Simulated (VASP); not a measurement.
# B2W (P6/mmm) in VASP: notebook, part 2 of 3

VASP 6.6.1. Earlier steps stand in the parts before.

## 3. Single point, PBEsol

This run uses another cell than the first one, of 9.54 Å³/atom, 1.038 times its volume.

File INCAR:

```
PREC = Accurate
ENCUT = 520
EDIFF = 1E-6
ISMEAR = 0
SIGMA = 0.1
LREAL = False
LASPH = True
NELM = 60
ALGO = Normal
ISIF = 2
LWAVE = False
LCHARG = False
GGA = PS
NBANDS = 17
```

File KPOINTS:

```
Automatic mesh
0
Gamma
  18 18 12
```

File POSCAR:

```
B2W
1.0
    3.0876190669      0.0000000000      0.0000000000
   -1.5438095334      2.6739565491      0.0000000000
    0.0000000000      0.0000000000      3.4672614703
B W
2 1
Direct
    0.3333333333      0.6666666667      0.5000000000
    0.6666666667      0.3333333333      0.5000000000
    0.0000000000      0.0000000000      0.0000000000
```

Potentials or basis: VASP PAW PBE potentials, release 64 (B, W_sv).

Run with:

```bash
cat potpaw_PBE.64/B/POTCAR potpaw_PBE.64/W_sv/POTCAR > POTCAR
mpirun -np 1 vasp_std > vasp.out
```

OUTCAR:

```text
PREC = Accurate
   ENCUT = 520
   EDIFF = 1E-6
   ISMEAR = 0
   LREAL = False
   LASPH = True
   NELM = 60
   ISIF = 2
   GGA = PS

 ion  position               nearest neighbor table
   1  0.333  0.667  0.500-   2 1.78   2 1.78   2 1.78   3 2.49   3 2.49   3 2.49   3 2.49   3 2.49
                             3 2.49
   2  0.667  0.333  0.500-   1 1.78   1 1.78   1 1.78   3 2.49   3 2.49   3 2.49   3 2.49   3 2.49
                             3 2.49
   3  0.000  0.000  0.000-   1 2.49   2 2.49   1 2.49   2 2.49   1 2.49   1 2.49   2 2.49   2 2.49
                             2 2.49   2 2.49   1 2.49   1 2.49

  LATTYP: Found a hexagonal cell.
 ALAT       =     3.0876190669
 C/A-ratio  =     1.1229563606

  Lattice vectors:

 A1 = (   3.0876190669,   0.0000000000,   0.0000000000)
 A2 = (  -1.5438095334,   2.6739565491,   0.0000000000)
 A3 = (   0.0000000000,   0.0000000000,   3.4672614703)

Analysis of symmetry for initial positions (statically):
=====================================================================
 Subroutine PRICEL returns:
 Original cell was already a primitive cell.

 Routine SETGRP: Setting up the symmetry group for a
 hexagonal supercell.

 Subroutine GETGRP returns: Found 24 space group operations
 (whereof 24 operations were pure point group operations)
 out of a pool of 24 trial point group operations.

The static configuration has the point symmetry D_6h.

Analysis of symmetry for dynamics (positions and initial velocities):
=====================================================================
 Subroutine PRICEL returns:
 Original cell was already a primitive cell.

 Routine SETGRP: Setting up the symmetry group for a
 hexagonal supercell.

 Subroutine GETGRP returns: Found 24 space group operations
 (whereof 24 operations were pure point group operations)
 out of a pool of 24 trial point group operations.

[... 115 lines left out ...]
   EMIN   =  10.00;   EMAX   =-10.00  energy-range for DOS
   EFERMI =   0.00;   METHOD = LEGACY
   ISMEAR =     0;   SIGMA  =   0.10  broadening in eV -4-tet -1-fermi 0-gaus
   EFERMI_NEDOS =   21; number of points for ismear=-14 and -15
   IALGO  =     38    algorithm
   IMIX   =      4    mixing-type and parameters
     AMIX     =   0.40;   BMIX     =  1.00
     AMIX_MAG =   1.60;   BMIX_MAG =  1.00
  volume/ion in A,a.u.               =       9.54        64.39
  Fermi-wavevector in a.u.,A,eV,Ry     =   1.452658  2.745125 28.711208  2.110214
  Thomas-Fermi vector in A             =   2.570014
   LORBIT       =      0    0 simple, 1 ext, 2 COOP (PROOUT), +10 PAW based schemes
   GGA     = PS    functional components
   LHFCALC =     F    Hartree Fock is set to
   AEXX    =    0.0000 exact exchange contribution
   IVDW    =     0    specifies the selected vdW correction
   LEPSILON=     F    determine dielectric tensor
   LRPA    =     F    only Hartree local field effects (RPA)
 non-spin polarized calculation
 Gauss-broadening in eV      SIGMA  =   0.10
  energy-cutoff  :      520.00
  volume of cell :       28.63
 maximum number of plane-waves:       786
 NGX is ok and might be reduce to    24
   NGX = 11   NGY = 11   NGZ = 13

 number of electron      20.0000003 magnetization

 Free energy of the ion-electron system (eV)
  ---------------------------------------------------
  ext. energy  EPLUGINS =         0.00000000
  ---------------------------------------------------
  free energy    TOTEN  =       -28.04962056 eV

  energy without entropy =      -28.04133638  energy(sigma->0) =      -28.04547847

 E-fermi :  10.8156     XC(G=0): -13.2289

 val. band max:       10.8148855801   @ k =   0.0556   0.0556   0.4167
 cond. band min:      10.8212664515   @ k =   0.2222   0.0556   0.5000
 fundamental gap:      0.0063808714
 Fermi energy:        10.8156386162

 k-point     1 :       0.0000    0.0000    0.0000
  band No.  band energies     occupation
      1     -64.2051      2.00000
      2     -28.4769      2.00000
      3     -28.2030      2.00000
      4     -28.2030      2.00000
      5      -4.2366      2.00000
      6       5.6400      2.00000
[... 457 lines left out ...]
      4     -28.3353      2.00000
      5      -0.5558      2.00000
      6       1.2029      2.00000
[... 9 lines left out ...]
     16      18.4309      0.00000
     17      22.0250      0.00000

 [... further k-points ...]
[... 5 lines left out ...]
  --------------------------------------------------------------------------------------
  -------------------------------------------------------------------------------------
  Total       -4.6175113     -4.6175113     -4.6192947     -0.0000000      0.0000000     -0.0000000
  in kB     -258.4365261   -258.4365261   -258.5363439     -0.0000000      0.0000000     -0.0000000
  external PRESSURE =    -258.4697987 kB  Pullay stress =       0.0000000 kB

 VOLUME and BASIS-vectors are now :
 -----------------------------------------------------------------------------
  energy-cutoff  :      520.00
  volume of cell :       28.63
      direct lattice vectors                 reciprocal lattice vectors
     3.087619067  0.000000000  0.000000000     0.323874150  0.186988828  0.000000000
    -1.543809533  2.673956549  0.000000000     0.000000000  0.373977655  0.000000000
     0.000000000  0.000000000  3.467261470     0.000000000  0.000000000  0.288412053

 POSITION                                       TOTAL-FORCE (eV/Angst)
 -----------------------------------------------------------------------------------
     -0.00000      1.78264      1.73363         0.000000     -0.000000     -0.000000
      1.54381      0.89132      1.73363        -0.000000      0.000000      0.000000
      0.00000      0.00000      0.00000         0.000000      0.000000      0.000000
 -----------------------------------------------------------------------------------
    total drift:                               -0.000000      0.000000     -0.000000

  FREE ENERGIE OF THE ION-ELECTRON SYSTEM (eV)
  ---------------------------------------------------
  free  energy   TOTEN  =       -28.0496205585 eV

  energy  without entropy=      -28.0413363847  energy(sigma->0) =      -28.04547847
```

OSZICAR:

```text
N       E                     dE             d eps       ncg     rms          rms(c)
DAV:   1     0.117404545858E+03    0.11740E+03   -0.10182E+04  8806   0.125E+03
DAV:   2    -0.273557794239E+02   -0.14476E+03   -0.14094E+03 10204   0.337E+02
DAV:   3    -0.314079262680E+02   -0.40521E+01   -0.39954E+01 10850   0.518E+01
DAV:   4    -0.314360522595E+02   -0.28126E-01   -0.28101E-01 10604   0.442E+00
DAV:   5    -0.314362265578E+02   -0.17430E-03   -0.17428E-03 10742   0.369E-01    0.251E+01
DAV:   6    -0.281192164819E+02    0.33170E+01   -0.15633E+01  9987   0.254E+01    0.591E+00
DAV:   7    -0.280666232257E+02    0.52593E-01   -0.54730E-01  9482   0.546E+00    0.445E+00
DAV:   8    -0.280499325876E+02    0.16691E-01   -0.25728E-02 10643   0.108E+00    0.180E-01
DAV:   9    -0.280496366335E+02    0.29595E-03   -0.10696E-03 10200   0.271E-01    0.476E-02
DAV:  10    -0.280496195741E+02    0.17059E-04   -0.12702E-04 10266   0.706E-02    0.179E-02
DAV:  11    -0.280496209355E+02   -0.13614E-05   -0.35424E-06  9977   0.157E-02    0.138E-02
DAV:  12    -0.280496205585E+02    0.37695E-06   -0.16634E-07  4884   0.366E-03
   1 F= -.28049621E+02 E0= -.28045478E+02  d E =-.828417E-02
```

It took 33 s on 1 thread of Intel Xeon 6975P-C (Granite Rapids), shared host; peak memory 0.23 GiB.

Results:

| Item | Value |
| --- | --- |
| Free energy | -28.0496 eV |
| Pressure | -25.8 GPa |
| Band gap on the k mesh | none (metal or under the smearing width) |

Levels at points of the mesh, in eV from the Fermi level:
```
           k point  band 6  band 7  band 8  band 9  band 10  band 11  band 12  band 13  band 14  band 15
(0.00, 0.00, 0.00)   -5.18   -4.33   -4.33   -4.19     0.44     0.44     2.14     2.14     4.21     4.21
(0.50, 0.00, 0.00)  -10.26   -5.89   -4.91   -4.39    -0.51     1.21     2.02     2.54     4.78     5.49
(0.00, 0.00, 0.50)  -10.08   -1.93   -1.93   -1.89    -1.89    -1.87    -1.87    -0.87     4.69     7.39
(0.50, 0.00, 0.50)   -8.75   -6.53   -6.23   -4.31     0.63     2.26     3.34     3.74     4.05     4.62
```

Caveat: so large a pressure means that the cell lies far from this level's equilibrium, or that cutoff or potentials fall short; the potentials were made for another functional, which shifts forces and pressure. The run has no spin-orbit coupling, so splittings on W are missing.

[end of part 2 of 3]
